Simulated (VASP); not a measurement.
# KRb2RhF6 (Fm-3m) in VASP: single point with r2SCAN

Aim: the single point of KRb2RhF6 with r2SCAN.

Program: VASP 6.6.1. These are calculated values, not measurements. Logs are shortened: lines on timing, memory, paths and dates and some standing lists are left out, and cuts for length are marked.

## (1) The cell of the first run

It takes space group Fm-3m (No. 225, cubic). Conventional cell: a = 8.995 Å, b = 8.995 Å, c = 8.995 Å, α = 90.00°, β = 90.00°, γ = 90.00°. Within 3.3 Å of K (site symmetry m-3m) lie 6 F at 2.48 Å. F (site symmetry 4mm) has 1 Rh at 2.01 Å and 1 K at 2.48 Å within 2.7 Å. Within 2.7 Å of Rh (site symmetry m-3m) lie 6 F at 2.01 Å. Rb (site symmetry -43m) has 12 F at 3.19 Å and 4 K at 3.89 Å and 4 Rh at 3.89 Å within 4.2 Å.

## (2) Single point, r2SCAN

Input file POSCAR:

```
KRb2RhF6
1.0
    0.0000000000      4.4972920000      4.4972920000
    4.4972920000      0.0000000000      4.4972920000
    4.4972920000      4.4972920000      0.0000000000
K F Rh Rb
1 6 1 2
Direct
    0.5000000000      0.5000000000      0.5000000000
    0.7760000000      0.2240000000      0.2240000000
    0.2240000000      0.7760000000      0.2240000000
    0.2240000000      0.7760000000      0.7760000000
    0.7760000000      0.2240000000      0.7760000000
    0.2240000000      0.2240000000      0.7760000000
    0.7760000000      0.7760000000      0.2240000000
    0.0000000000      0.0000000000      0.0000000000
    0.2500000000      0.2500000000      0.2500000000
    0.7500000000      0.7500000000      0.7500000000
```

Input file INCAR.step1:

```
SYSTEM = KRb2RhF6
ALGO = Normal ; EDIFF = 1E-4
ENCUT = 520 ; GGA = PE
ISMEAR = -1 ; LASPH = .TRUE.
LCHARG = .FALSE. ; LREAL = .FALSE.
LWAVE = .TRUE. ; NBANDS = 53
NELM = 100 ; PREC = Accurate
SIGMA = 0.1
```

Input file INCAR.step2:

```
SYSTEM = KRb2RhF6
ALGO = Normal ; EDIFF = 1E-6
ENCUT = 520 ; ISIF = 2
ISMEAR = -1 ; ISTART = 1
LASPH = .TRUE. ; LCHARG = .TRUE.
LELF = .TRUE. ; LMIXTAU = .TRUE.
LREAL = .FALSE. ; LVHAR = .TRUE.
LWAVE = .FALSE. ; METAGGA = R2SCAN
NBANDS = 53 ; NELM = 100
PREC = Accurate ; SIGMA = 0.1
```

Input file KPOINTS:

```
k-points
0
G
  5 5 5
  0 0 0
```

Potentials or basis: VASP PAW PBE potentials, release 64 (K_sv, F, Rh_pv, Rb_sv).

On the command line:

```
$ cat potpaw_PBE.64/K_sv/POTCAR potpaw_PBE.64/F/POTCAR potpaw_PBE.64/Rh_pv/POTCAR potpaw_PBE.64/Rb_sv/POTCAR > POTCAR
$ cp INCAR.step1 INCAR
$ mpirun -np 1 vasp_std > vasp.out
$ cp INCAR.step2 INCAR
$ mpirun -np 1 vasp_std > vasp.out
```

OUTCAR:

```text
SYSTEM = KRb2RhF6
   EDIFF = 1E-6
   ENCUT = 520
   ISIF = 2
   ISMEAR = -1
   ISTART = 1
   LASPH = .TRUE.
   LREAL = .FALSE.
   METAGGA = R2SCAN
   NELM = 100
   PREC = Accurate

 ion  position               nearest neighbor table
   1  0.500  0.500  0.500-   2 2.48   3 2.48   4 2.48   5 2.48   6 2.48   7 2.48   9 3.89   9 3.89
                             9 3.89   9 3.89  10 3.89  10 3.89  10 3.89  10 3.89
   2  0.776  0.224  0.224-   8 2.01   1 2.48  10 3.19  10 3.19   9 3.19   9 3.19
   3  0.224  0.776  0.224-   8 2.01   1 2.48  10 3.19  10 3.19   9 3.19   9 3.19
   4  0.224  0.776  0.776-   8 2.01   1 2.48  10 3.19  10 3.19   9 3.19   9 3.19
   5  0.776  0.224  0.776-   8 2.01   1 2.48  10 3.19  10 3.19   9 3.19   9 3.19
   6  0.224  0.224  0.776-   8 2.01   1 2.48  10 3.19  10 3.19   9 3.19   9 3.19
   7  0.776  0.776  0.224-   8 2.01   1 2.48  10 3.19  10 3.19   9 3.19   9 3.19
   8  0.000  0.000  0.000-   2 2.01   3 2.01   4 2.01   5 2.01   6 2.01   7 2.01  10 3.89  10 3.89
                            10 3.89   9 3.89  10 3.89   9 3.89   9 3.89   9 3.89
   9  0.250  0.250  0.250-   2 3.19   5 3.19   7 3.19   3 3.19   4 3.19   7 3.19   4 3.19   5 3.19
                             6 3.19   2 3.19   3 3.19   6 3.19   1 3.89   8 3.89   8 3.89   8 3.89
  10  0.750  0.750  0.750-   4 3.19   5 3.19   7 3.19   2 3.19   3 3.19   7 3.19   2 3.19   5 3.19
                             6 3.19   3 3.19   4 3.19   6 3.19   1 3.89   8 3.89   1 3.89   8 3.89

  LATTYP: Found a face centered cubic cell.
 ALAT       =     8.9945840000

  Lattice vectors:

 A1 = (   0.0000000000,   4.4972920000,   4.4972920000)
 A2 = (   4.4972920000,   0.0000000000,   4.4972920000)
 A3 = (   4.4972920000,   4.4972920000,   0.0000000000)

Analysis of symmetry for initial positions (statically):
=====================================================================
 Subroutine PRICEL returns:
 Original cell was already a primitive cell.

 Routine SETGRP: Setting up the symmetry group for a
 face centered cubic supercell.

 Subroutine GETGRP returns: Found 48 space group operations
 (whereof 48 operations were pure point group operations)
 out of a pool of 48 trial point group operations.

The static configuration has the point symmetry O_h .

Analysis of symmetry for dynamics (positions and initial velocities):
=====================================================================
 Subroutine PRICEL returns:
 Original cell was already a primitive cell.

 Routine SETGRP: Setting up the symmetry group for a
 face centered cubic supercell.

 Subroutine GETGRP returns: Found 48 space group operations
[... 114 lines left out ...]
   PSTRESS=    0.0 pullay stress
   NELECT =      84.0000    total number of electrons
   NUPDOWN=      -1.0000    fix difference up-down
   EMIN   =  10.00;   EMAX   =-10.00  energy-range for DOS
   EFERMI =   0.00;   METHOD = LEGACY
   ISMEAR =    -1;   SIGMA  =   0.10  broadening in eV -4-tet -1-fermi 0-gaus
   EFERMI_NEDOS =   21; number of points for ismear=-14 and -15
   IALGO  =     38    algorithm
   IMIX   =      4    mixing-type and parameters
     AMIX     =   0.40;   BMIX     =  1.00
     AMIX_MAG =   1.60;   BMIX_MAG =  1.00
  volume/ion in A,a.u.               =      18.19       122.77
  Fermi-wavevector in a.u.,A,eV,Ry     =   1.265339  2.391144 21.784049  1.601082
  Thomas-Fermi vector in A             =   2.398597
   LORBIT       =      0    0 simple, 1 ext, 2 COOP (PROOUT), +10 PAW based schemes
   METAGGA = R2SCAN    functional components
   LHFCALC =     F    Hartree Fock is set to
   AEXX    =    0.0000 exact exchange contribution
   IVDW    =     0    specifies the selected vdW correction
   LEPSILON=     F    determine dielectric tensor
   LRPA    =     F    only Hartree local field effects (RPA)
 non-spin polarized calculation
  energy-cutoff  :      520.00
  volume of cell :      181.92
 maximum number of plane-waves:      4916
   NGX = 23   NGY = 23   NGZ = 23

 number of electron      83.9999954 magnetization

 Free energy of the ion-electron system (eV)
  ---------------------------------------------------
  ext. energy  EPLUGINS =         0.00000000
  ---------------------------------------------------
  free energy    TOTEN  =      -102.75868612 eV

  energy without entropy =     -102.75867406  energy(sigma->0) =     -102.75868009

 E-fermi :   1.1377     XC(G=0):  -9.2376

 val. band max:       -0.2366889337   @ k =   0.4000   0.4000   0.0000
 cond. band min:       2.4136379124   @ k =  -0.4000   0.4000   0.0000
 fundamental gap:      2.6503268461
 Fermi energy:         1.1376903531

 k-point     1 :       0.0000    0.0000    0.0000
  band No.  band energies     occupation
      1     -47.6691      2.00000
      2     -47.6691      2.00000
      3     -47.6691      2.00000
      4     -29.1686      2.00000
      5     -26.4277      2.00000
      6     -26.3942      2.00000
[... 549 lines left out ...]
     52       8.8240      0.00000
     53       9.0899      0.00000

------------------------ aborting loop because EDIFF is reached ----------------------------------------

  FORCE on cell =-STRESS in cart. coord.  units (eV):
  Direction    XX          YY          ZZ          XY          YZ          ZX
  --------------------------------------------------------------------------------------
  -------------------------------------------------------------------------------------
  Total       -2.6072109     -2.6072109     -2.6072109     -0.0000000     -0.0000000     -0.0000000
  in kB      -22.9616710    -22.9616710    -22.9616710     -0.0000000     -0.0000000     -0.0000000
  external PRESSURE =     -22.9616710 kB  Pullay stress =       0.0000000 kB

 VOLUME and BASIS-vectors are now :
 -----------------------------------------------------------------------------
  energy-cutoff  :      520.00
  volume of cell :      181.92
      direct lattice vectors                 reciprocal lattice vectors
     0.000000000  4.497292000  4.497292000    -0.111178016  0.111178016  0.111178016
     4.497292000  0.000000000  4.497292000     0.111178016 -0.111178016  0.111178016
     4.497292000  4.497292000  0.000000000     0.111178016  0.111178016 -0.111178016

 POSITION                                       TOTAL-FORCE (eV/Angst)
 -----------------------------------------------------------------------------------
      4.49729      4.49729      4.49729        -0.000000     -0.000000      0.000000
      2.01479      4.49729      4.49729        -0.481607     -0.000000      0.000000
      4.49729      2.01479      4.49729        -0.000000     -0.481607      0.000000
      6.97980      4.49729      4.49729         0.481607     -0.000000      0.000000
      4.49729      6.97980      4.49729        -0.000000      0.481607      0.000000
      4.49729      4.49729      2.01479        -0.000000     -0.000000     -0.481607
      4.49729      4.49729      6.97980        -0.000000     -0.000000      0.481607
      0.00000      0.00000      0.00000        -0.000000     -0.000000      0.000000
      2.24865      2.24865      2.24865         0.000000     -0.000000      0.000000
      6.74594      6.74594      6.74594        -0.000000     -0.000000     -0.000000
 -----------------------------------------------------------------------------------
    total drift:                                0.000000      0.000000      0.000000

  FREE ENERGIE OF THE ION-ELECTRON SYSTEM (eV)
  ---------------------------------------------------
  free  energy   TOTEN  =      -102.7586861230 eV

  energy  without entropy=     -102.7586740605  energy(sigma->0) =     -102.75868009
```

Wall time 4.3 min (1 thread of Intel Xeon Platinum 8488C (Sapphire Rapids), shared host); peak memory 0.41 GiB.

Results:

```yaml
Free_energy: -102.7587 eV
Pressure: -2.3 GPa
Largest_force: 0.482 eV/Å
Band_gap_on_the_k_mesh: 2.65 eV
```

Forces in eV/Å, atoms in the order of the input:
```
K    0.000  0.000  0.000
F   -0.482  0.000  0.000
F    0.000 -0.482  0.000
F    0.482  0.000  0.000
F    0.000  0.482  0.000
F    0.000  0.000 -0.482
F    0.000  0.000  0.482
Rh   0.000  0.000  0.000
Rb   0.000  0.000  0.000
Rb   0.000  0.000  0.000
```

Levels at points of the mesh, in eV from the valence-band top:
| k point | band 40 | band 41 | band 42 | band 43 | band 44 | band 45 |
| --- | --- | --- | --- | --- | --- | --- |
| (0.00, 0.00, 0.00) | -0.10 | -0.10 | -0.10 | 2.73 | 2.73 | 4.67 |

Caveat: the PAW data sets were made with another functional, which shifts forces and pressure a little; an odd mesh through Γ misses points on the zone boundary, where band edges can lie.
